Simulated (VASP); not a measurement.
# KFeN (R3m) in VASP: runs at scaled volumes

Single points of KFeN at other volumes, in PBE.

All numbers are computed with VASP 6.6.1; they aren't measurements. Logs are shortened: lines on timing, memory, paths and dates and some standing lists are left out, and cuts for length are marked.

## 1. The undisturbed crystal

The structure is trigonal, space group R3m (No. 160). The conventional cell has a = 3.082 Å, b = 3.082 Å, c = 16.531 Å, α = 90.00°, β = 90.00°, γ = 120.00°. Fe (site symmetry 3m) is surrounded by 3 N at 1.83 Å. K (site symmetry 3m) has 4 N at 2.85 to 3.28 Å and 6 K at 3.08 Å and 3 Fe at 3.19 Å as nearest neighbours. N (site symmetry 3m) is surrounded by 3 Fe at 1.83 Å.

The cell comes from a database or a generator and needn't be the stable form of this composition.

## 2. Equation of state, PBE, collinear spin, ferromagnetic start, 14.20 Å³/atom (volume scaled by 0.94)

Input file INCAR:

```
SYSTEM = KFeN
PREC = Accurate ; ENCUT = 520
EDIFF = 1E-7 ; ISMEAR = -1
SIGMA = 0.05 ; LREAL = .FALSE.
LASPH = .TRUE. ; NELM = 100
ALGO = Normal ; ISIF = 2
LWAVE = .FALSE. ; LCHARG = .FALSE.
ISPIN = 2 ; MAGMOM = 3 0 0
LORBIT = 11 ; LMAXMIX = 4
GGA = PE ; NBANDS = 22
```

Input file KPOINTS:

```
regular mesh
0
G
  10 10 10
  0 0 0
```

Input file POSCAR:

```
KFeN
1.0
    1.5093847444      0.8714436884      5.3977787481
   -1.5093847444      0.8714436884      5.3977787481
    0.0000000000     -1.7428873769      5.3977787481
Fe K N
1 1 1
Direct
    0.5358186700      0.5358186700      0.5358186700
    0.0289740000      0.0289740000      0.0289740000
    0.2272630000      0.2272630000      0.2272630000
```

Potentials or basis: VASP PAW PBE potentials, release 64 (Fe, K_sv, N).

On the command line:

```bash
$ cat potpaw_PBE.64/Fe/POTCAR potpaw_PBE.64/K_sv/POTCAR potpaw_PBE.64/N/POTCAR > POTCAR
$ mpirun -np 1 vasp_std > vasp.out
```

OUTCAR:

```text
SYSTEM = KFeN
   PREC = Accurate
   ENCUT = 520
   EDIFF = 1E-7
   ISMEAR = -1
   LREAL = .FALSE.
   LASPH = .TRUE.
   NELM = 100
   ISIF = 2
   ISPIN = 2
   LORBIT = 11
   GGA = PE

 Found    116 irreducible k-points:

 Following reciprocal coordinates:
            Coordinates               Weight
  0.000000  0.000000  0.000000      1.000000
  0.100000 -0.000000  0.000000      6.000000
  0.200000 -0.000000  0.000000      6.000000
  0.300000 -0.000000  0.000000      6.000000
  0.400000  0.000000  0.000000      6.000000
  0.500000 -0.000000  0.000000      3.000000
   k-points           NKPTS =    116   k-points in BZ     NKDIM =    116   number of bands    NBANDS=     22
   number of dos      NEDOS =    301   number of ions     NIONS =      3
   total plane-waves  NPLWV =  74088
   dimension x,y,z NGX =    42 NGY =   42 NGZ =   42
   dimension x,y,z NGXF=    84 NGYF=   84 NGZF=   84
   ions per type =               1   1   1
   NGX,Y,Z   is equivalent  to a cutoff of  12.31, 12.31, 12.31 a.u.
   NGXF,Y,Z  is equivalent  to a cutoff of  24.62, 24.62, 24.62 a.u.
 SYSTEM =  KFeN
   PREC   = accura    normal or accurate (medium, high low for compatibility)
   ISTART =      0    job   : 0-new  1-cont  2-samecut
   ICHARG =      2    charge: 1-file 2-atom 10-const
   ISPIN  =      2    spin polarized calculation?
   LNONCOLLINEAR =      F non collinear calculations
   LSORBIT =      F    spin-orbit coupling
   LASPH  =      T    aspherical Exc in radial PAW
   ENCUT  =  520.0 eV  38.22 Ry    6.18 a.u.  10.55 10.55 10.55*2*pi/ulx,y,z
   NELM   =    100;   NELMIN=  2; NELMDL= -5     # of ELM steps
   EDIFF  = 0.1E-06   stopping-criterion for ELM
   LREAL  =      F    real-space projection
   EDIFFG = 0.1E-05   stopping-criterion for IOM
   NSW    =      0    number of steps for IOM
   IBRION =     -1    ionic relax: 0-MD 1-quasi-New 2-CG
   NFREE  =      0    steps in history (QN), initial steepest desc. (CG)
   ISIF   =      2    stress and relaxation
   ISYM   =      2    0-nonsym 1-usesym 2-fastsym
   POTIM  = 0.5000    time-step for ionic-motion
   TEBEG  =    0.0;   TEEND  =   0.0 temperature during run
   PSTRESS=    0.0 pullay stress
   NELECT =      22.0000    total number of electrons
   NUPDOWN=      -1.0000    fix difference up-down
   EMIN   =  10.00;   EMAX   =-10.00  energy-range for DOS
   EFERMI =   0.00;   METHOD = LEGACY
   ISMEAR =    -1;   SIGMA  =   0.05  broadening in eV -4-tet -1-fermi 0-gaus
   EFERMI_NEDOS =   21; number of points for ismear=-14 and -15
   IALGO  =     38    algorithm
   IMIX   =      4    mixing-type and parameters
     AMIX     =   0.40;   BMIX     =  1.00
     AMIX_MAG =   1.60;   BMIX_MAG =  1.00
  volume/ion in A,a.u.               =      14.20        95.83
  Fermi-wavevector in a.u.,A,eV,Ry     =   1.313451  2.482062 23.472136  1.725153
  Thomas-Fermi vector in A             =   2.443773
   LORBIT       =     11    0 simple, 1 ext, 2 COOP (PROOUT), +10 PAW based schemes
   GGA     = PE    functional components
   LHFCALC =     F    Hartree Fock is set to
   AEXX    =    0.0000 exact exchange contribution
   IVDW    =     0    specifies the selected vdW correction
   LEPSILON=     F    determine dielectric tensor
   LRPA    =     F    only Hartree local field effects (RPA)
 spin polarized calculation
  energy-cutoff  :      520.00
  volume of cell :       42.60
 maximum number of plane-waves:      1179
   NGX = 21   NGY = 21   NGZ = 21

 number of electron      21.9999996 magnetization      -0.0001137

 number of electron      21.9999996 magnetization       0.0000519

 Free energy of the ion-electron system (eV)
  ---------------------------------------------------
  ext. energy  EPLUGINS =         0.00000000
  ---------------------------------------------------
  free energy    TOTEN  =       -17.12692853 eV

  energy without entropy =      -17.12632381  energy(sigma->0) =      -17.12662617

 E-fermi :   4.6165     XC(G=0): -10.6902

 val. band max:        4.3648529917   @ k =   0.5000   0.4000   0.2000
 cond. band min:       4.8506871955   @ k =  -0.3000   0.3000   0.0000
 fundamental gap:      0.4858342038
 Fermi energy:         4.6164720924

 spin component 1

 k-point     1 :       0.0000    0.0000    0.0000
  band No.  band energies     occupation
      1     -27.7254      1.00000
      2     -11.8412      1.00000
      3     -10.6673      1.00000
      4     -10.1354      1.00000
      5     -10.1354      1.00000
      6      -1.1766      1.00000
[... 14 lines left out ...]
     21      15.2177      0.00000
     22      18.6937      0.00000

 k-point     2 :       0.1000   -0.0000    0.0000
  band No.  band energies     occupation
      1     -27.6841      1.00000
      2     -11.7574      1.00000
      3     -10.6421      1.00000
      4     -10.3281      1.00000
      5     -10.1818      1.00000
      6      -1.2853      1.00000
[... 14 lines left out ...]
     21      15.2454      0.00000
     22      19.0400      0.00000

 k-point     3 :       0.2000   -0.0000    0.0000
  band No.  band energies     occupation
      1     -27.5737      1.00000
      2     -11.5607      1.00000
      3     -10.9248      1.00000
      4     -10.4242      1.00000
      5     -10.3010      1.00000
      6      -1.5046      1.00000
[... 14 lines left out ...]
     21      15.4618      0.00000
     22      17.5594      0.00000

 k-point     4 :       0.3000   -0.0000    0.0000
  band No.  band energies     occupation
      1     -27.4324      1.00000
      2     -11.7299      1.00000
      3     -11.0435      1.00000
      4     -10.4436      1.00000
      5     -10.3011      1.00000
      6      -1.6605      1.00000
[... 14 lines left out ...]
     21      16.0514      0.00000
     22      16.5880      0.00000

 k-point     5 :       0.4000    0.0000    0.0000
  band No.  band energies     occupation
      1     -27.3139      1.00000
      2     -12.1710      1.00000
      3     -10.7632      1.00000
      4     -10.5554      1.00000
      5     -10.2364      1.00000
      6      -1.6930      1.00000
[... 14 lines left out ...]
     21      15.7546      0.00000
     22      17.0013      0.00000

 k-point     6 :       0.5000   -0.0000    0.0000
  band No.  band energies     occupation
      1     -27.2675      1.00000
      2     -12.3452      1.00000
      3     -10.6132      1.00000
      4     -10.5973      1.00000
      5     -10.2418      1.00000
      6      -1.6807      1.00000
[... 14 lines left out ...]
     21      15.7423      0.00000
     22      17.2502      0.00000

 [... further k-points ...]

 spin component 2

 k-point     1 :       0.0000    0.0000    0.0000
  band No.  band energies     occupation
      1     -27.7254      1.00000
      2     -11.8411      1.00000
      3     -10.6673      1.00000
      4     -10.1354      1.00000
      5     -10.1354      1.00000
      6      -1.1765      1.00000
[... 14 lines left out ...]
     21      15.2177      0.00000
     22      18.6938      0.00000

 k-point     2 :       0.1000   -0.0000    0.0000
  band No.  band energies     occupation
      1     -27.6841      1.00000
      2     -11.7574      1.00000
      3     -10.6421      1.00000
      4     -10.3281      1.00000
      5     -10.1818      1.00000
      6      -1.2853      1.00000
[... 14 lines left out ...]
     21      15.2454      0.00000
     22      19.0400      0.00000

 k-point     3 :       0.2000   -0.0000    0.0000
  band No.  band energies     occupation
      1     -27.5737      1.00000
      2     -11.5607      1.00000
      3     -10.9248      1.00000
      4     -10.4242      1.00000
      5     -10.3010      1.00000
      6      -1.5046      1.00000
[... 14 lines left out ...]
     21      15.4618      0.00000
     22      17.5594      0.00000

 k-point     4 :       0.3000   -0.0000    0.0000
  band No.  band energies     occupation
      1     -27.4324      1.00000
      2     -11.7299      1.00000
      3     -11.0435      1.00000
      4     -10.4436      1.00000
      5     -10.3011      1.00000
      6      -1.6605      1.00000
[... 14 lines left out ...]
     21      16.0514      0.00000
     22      16.5880      0.00000

 k-point     5 :       0.4000    0.0000    0.0000
  band No.  band energies     occupation
      1     -27.3139      1.00000
      2     -12.1710      1.00000
      3     -10.7632      1.00000
      4     -10.5554      1.00000
      5     -10.2363      1.00000
      6      -1.6930      1.00000
[... 14 lines left out ...]
     21      15.7547      0.00000
     22      17.0013      0.00000

 k-point     6 :       0.5000   -0.0000    0.0000
  band No.  band energies     occupation
      1     -27.2675      1.00000
      2     -12.3452      1.00000
      3     -10.6132      1.00000
      4     -10.5973      1.00000
      5     -10.2418      1.00000
      6      -1.6807      1.00000
[... 14 lines left out ...]
     21      15.7423      0.00000
     22      17.2502      0.00000

 [... further k-points ...]

------------------------ aborting loop because EDIFF is reached ----------------------------------------

  FORCE on cell =-STRESS in cart. coord.  units (eV):
  Direction    XX          YY          ZZ          XY          YZ          ZX
  --------------------------------------------------------------------------------------
  -------------------------------------------------------------------------------------
  Total        2.5192841      2.5192841      1.2964447      0.0000000     -0.0000000      0.0000000
  in kB       94.7506329     94.7506329     48.7594671      0.0000000     -0.0000000      0.0000000
  external PRESSURE =      79.4202443 kB  Pullay stress =       0.0000000 kB

 VOLUME and BASIS-vectors are now :
 -----------------------------------------------------------------------------
  energy-cutoff  :      520.00
  volume of cell :       42.60
      direct lattice vectors                 reciprocal lattice vectors
     1.509384744  0.871443688  5.397778748     0.331260801  0.191253513  0.061753797
    -1.509384744  0.871443688  5.397778748    -0.331260801  0.191253513  0.061753797
     0.000000000 -1.742887377  5.397778748     0.000000000 -0.382507026  0.061753797

 POSITION                                       TOTAL-FORCE (eV/Angst)
 -----------------------------------------------------------------------------------
      0.00000     -0.00000      8.67669         0.000000      0.000000     -0.519882
      0.00000     -0.00000      0.46919         0.000000     -0.000000      0.131759
      0.00000     -0.00000      3.68015         0.000000     -0.000000      0.388123
 -----------------------------------------------------------------------------------
    total drift:                                0.000000     -0.000000     -0.000063

  FREE ENERGIE OF THE ION-ELECTRON SYSTEM (eV)
  ---------------------------------------------------
  free  energy   TOTEN  =       -17.1269285324 eV

  energy  without entropy=      -17.1263238143  energy(sigma->0) =      -17.12662617

 total charge

# of ion       s       p       d       tot
------------------------------------------
    1        0.508   0.654   6.550   7.711
    2        1.981   5.594   0.090   7.664
    3        1.271   2.435   0.000   3.705
--------------------------------------------------
tot          3.759   8.682   6.640  19.080

 magnetization (x)

# of ion       s       p       d       tot
------------------------------------------
    1       -0.000  -0.000  -0.000  -0.000
    2        0.000  -0.000   0.000   0.000
    3        0.000   0.000   0.000   0.000
--------------------------------------------------
tot          0.000   0.000  -0.000  -0.000
```

Wall time 10 min (1 thread of Intel Xeon Platinum 8375C at 2.90GHz (Ice Lake), shared host); peak memory 0.44 GiB.

What came out:

* Free energy: -17.1269 eV
* Pressure: 7.9 GPa
* Largest force: 0.520 eV/Å
* Band gap on the k mesh: 0.49 eV, indirect (least direct gap 0.97 eV)
* Net moment: 0.00 μB per cell
* Valence electrons inside the program's atomic spheres: Fe 7.71; K 7.66; N 3.71

Caveat: the starting moments collapsed, and a magnetic state may lie lower.

## 3. Equation of state, PBE, collinear spin, ferromagnetic start, 14.50 Å³/atom (volume scaled by 0.96)

Input file INCAR:

```
ALGO = Normal
EDIFF = 1E-7
ENCUT = 520
GGA = PE
ISIF = 2
ISMEAR = -1
ISPIN = 2
LASPH = T
LCHARG = F
LMAXMIX = 4
LORBIT = 11
LREAL = F
LWAVE = F
MAGMOM = 3 0 0
NBANDS = 22
NELM = 100
PREC = Accurate
SIGMA = 0.05
```

Input file KPOINTS:

```
k-points
0
Gamma
  10 10 10
```

Input file POSCAR:

```
KFeN
1.0
    1.5200145646      0.8775808180      5.4357925270
   -1.5200145646      0.8775808180      5.4357925270
    0.0000000000     -1.7551616360      5.4357925270
Fe K N
1 1 1
Direct
    0.5358186700      0.5358186700      0.5358186700
    0.0289740000      0.0289740000      0.0289740000
    0.2272630000      0.2272630000      0.2272630000
```

Potentials or basis: VASP PAW PBE potentials, release 64 (Fe, K_sv, N).

On the command line:

```bash
$ cat potpaw_PBE.64/Fe/POTCAR potpaw_PBE.64/K_sv/POTCAR potpaw_PBE.64/N/POTCAR > POTCAR
$ mpirun -np 1 vasp_std > vasp.out
```

Wall time 11 min (1 thread of Intel Xeon Platinum 8375C at 2.90GHz (Ice Lake), shared host); peak memory 0.45 GiB.

Results (log left out):

* Free energy: -17.1641 eV
* Pressure: 5.1 GPa
* Largest force: 0.340 eV/Å
* Band gap on the k mesh: 0.47 eV, indirect (least direct gap 0.94 eV)
* Net moment: 0.00 μB per cell
* Valence electrons inside the program's atomic spheres: Fe 7.65; K 7.66; N 3.69

Caveat: the starting moments collapsed, and a magnetic state may lie lower.

## 4. Equation of state, PBE, collinear spin, ferromagnetic start, 14.80 Å³/atom (volume scaled by 0.98)

Input file INCAR:

```
SYSTEM = KFeN
  PREC = Accurate
  ENCUT = 520
  EDIFF = 1E-7
  ISMEAR = -1
  SIGMA = 0.05
  LREAL = .FALSE.
  LASPH = .TRUE.
  NELM = 120
  ALGO = Normal
  ISIF = 2
  LWAVE = .FALSE.
  LCHARG = .FALSE.
  ISPIN = 2
  MAGMOM = 3 0 0
  LORBIT = 11
  LMAXMIX = 4
  GGA = PE
  NBANDS = 22
```

Input file KPOINTS:

```
Automatic mesh
0
G
  10 10 10
  0 0 0
```

Input file POSCAR:

```
KFeN
1.0
    1.5304977550      0.8836332908      5.4732819360
   -1.5304977550      0.8836332908      5.4732819360
    0.0000000000     -1.7672665816      5.4732819360
Fe K N
1 1 1
Direct
    0.5358186700      0.5358186700      0.5358186700
    0.0289740000      0.0289740000      0.0289740000
    0.2272630000      0.2272630000      0.2272630000
```

On the command line:

```bash
$ cat potpaw_PBE.64/Fe/POTCAR potpaw_PBE.64/K_sv/POTCAR potpaw_PBE.64/N/POTCAR > POTCAR
$ mpirun -np 1 vasp_std > vasp.out
```

Wall time 13 min (1 thread of Intel Xeon Platinum 8375C at 2.90GHz (Ice Lake), shared host); peak memory 0.52 GiB.

Results (log left out):

```
Free energy                                           : -17.1862 eV
Pressure                                              : 2.6 GPa
Largest force                                         : 0.173 eV/Å
Band gap on the k mesh                                : 0.46 eV, indirect (least direct gap 0.91 eV)
Net moment                                            : 0.00 μB per cell
Valence electrons inside the program's atomic spheres : Fe 7.59; K 7.65; N 3.68
```

Caveat: the starting moments collapsed, and a magnetic state may lie lower.
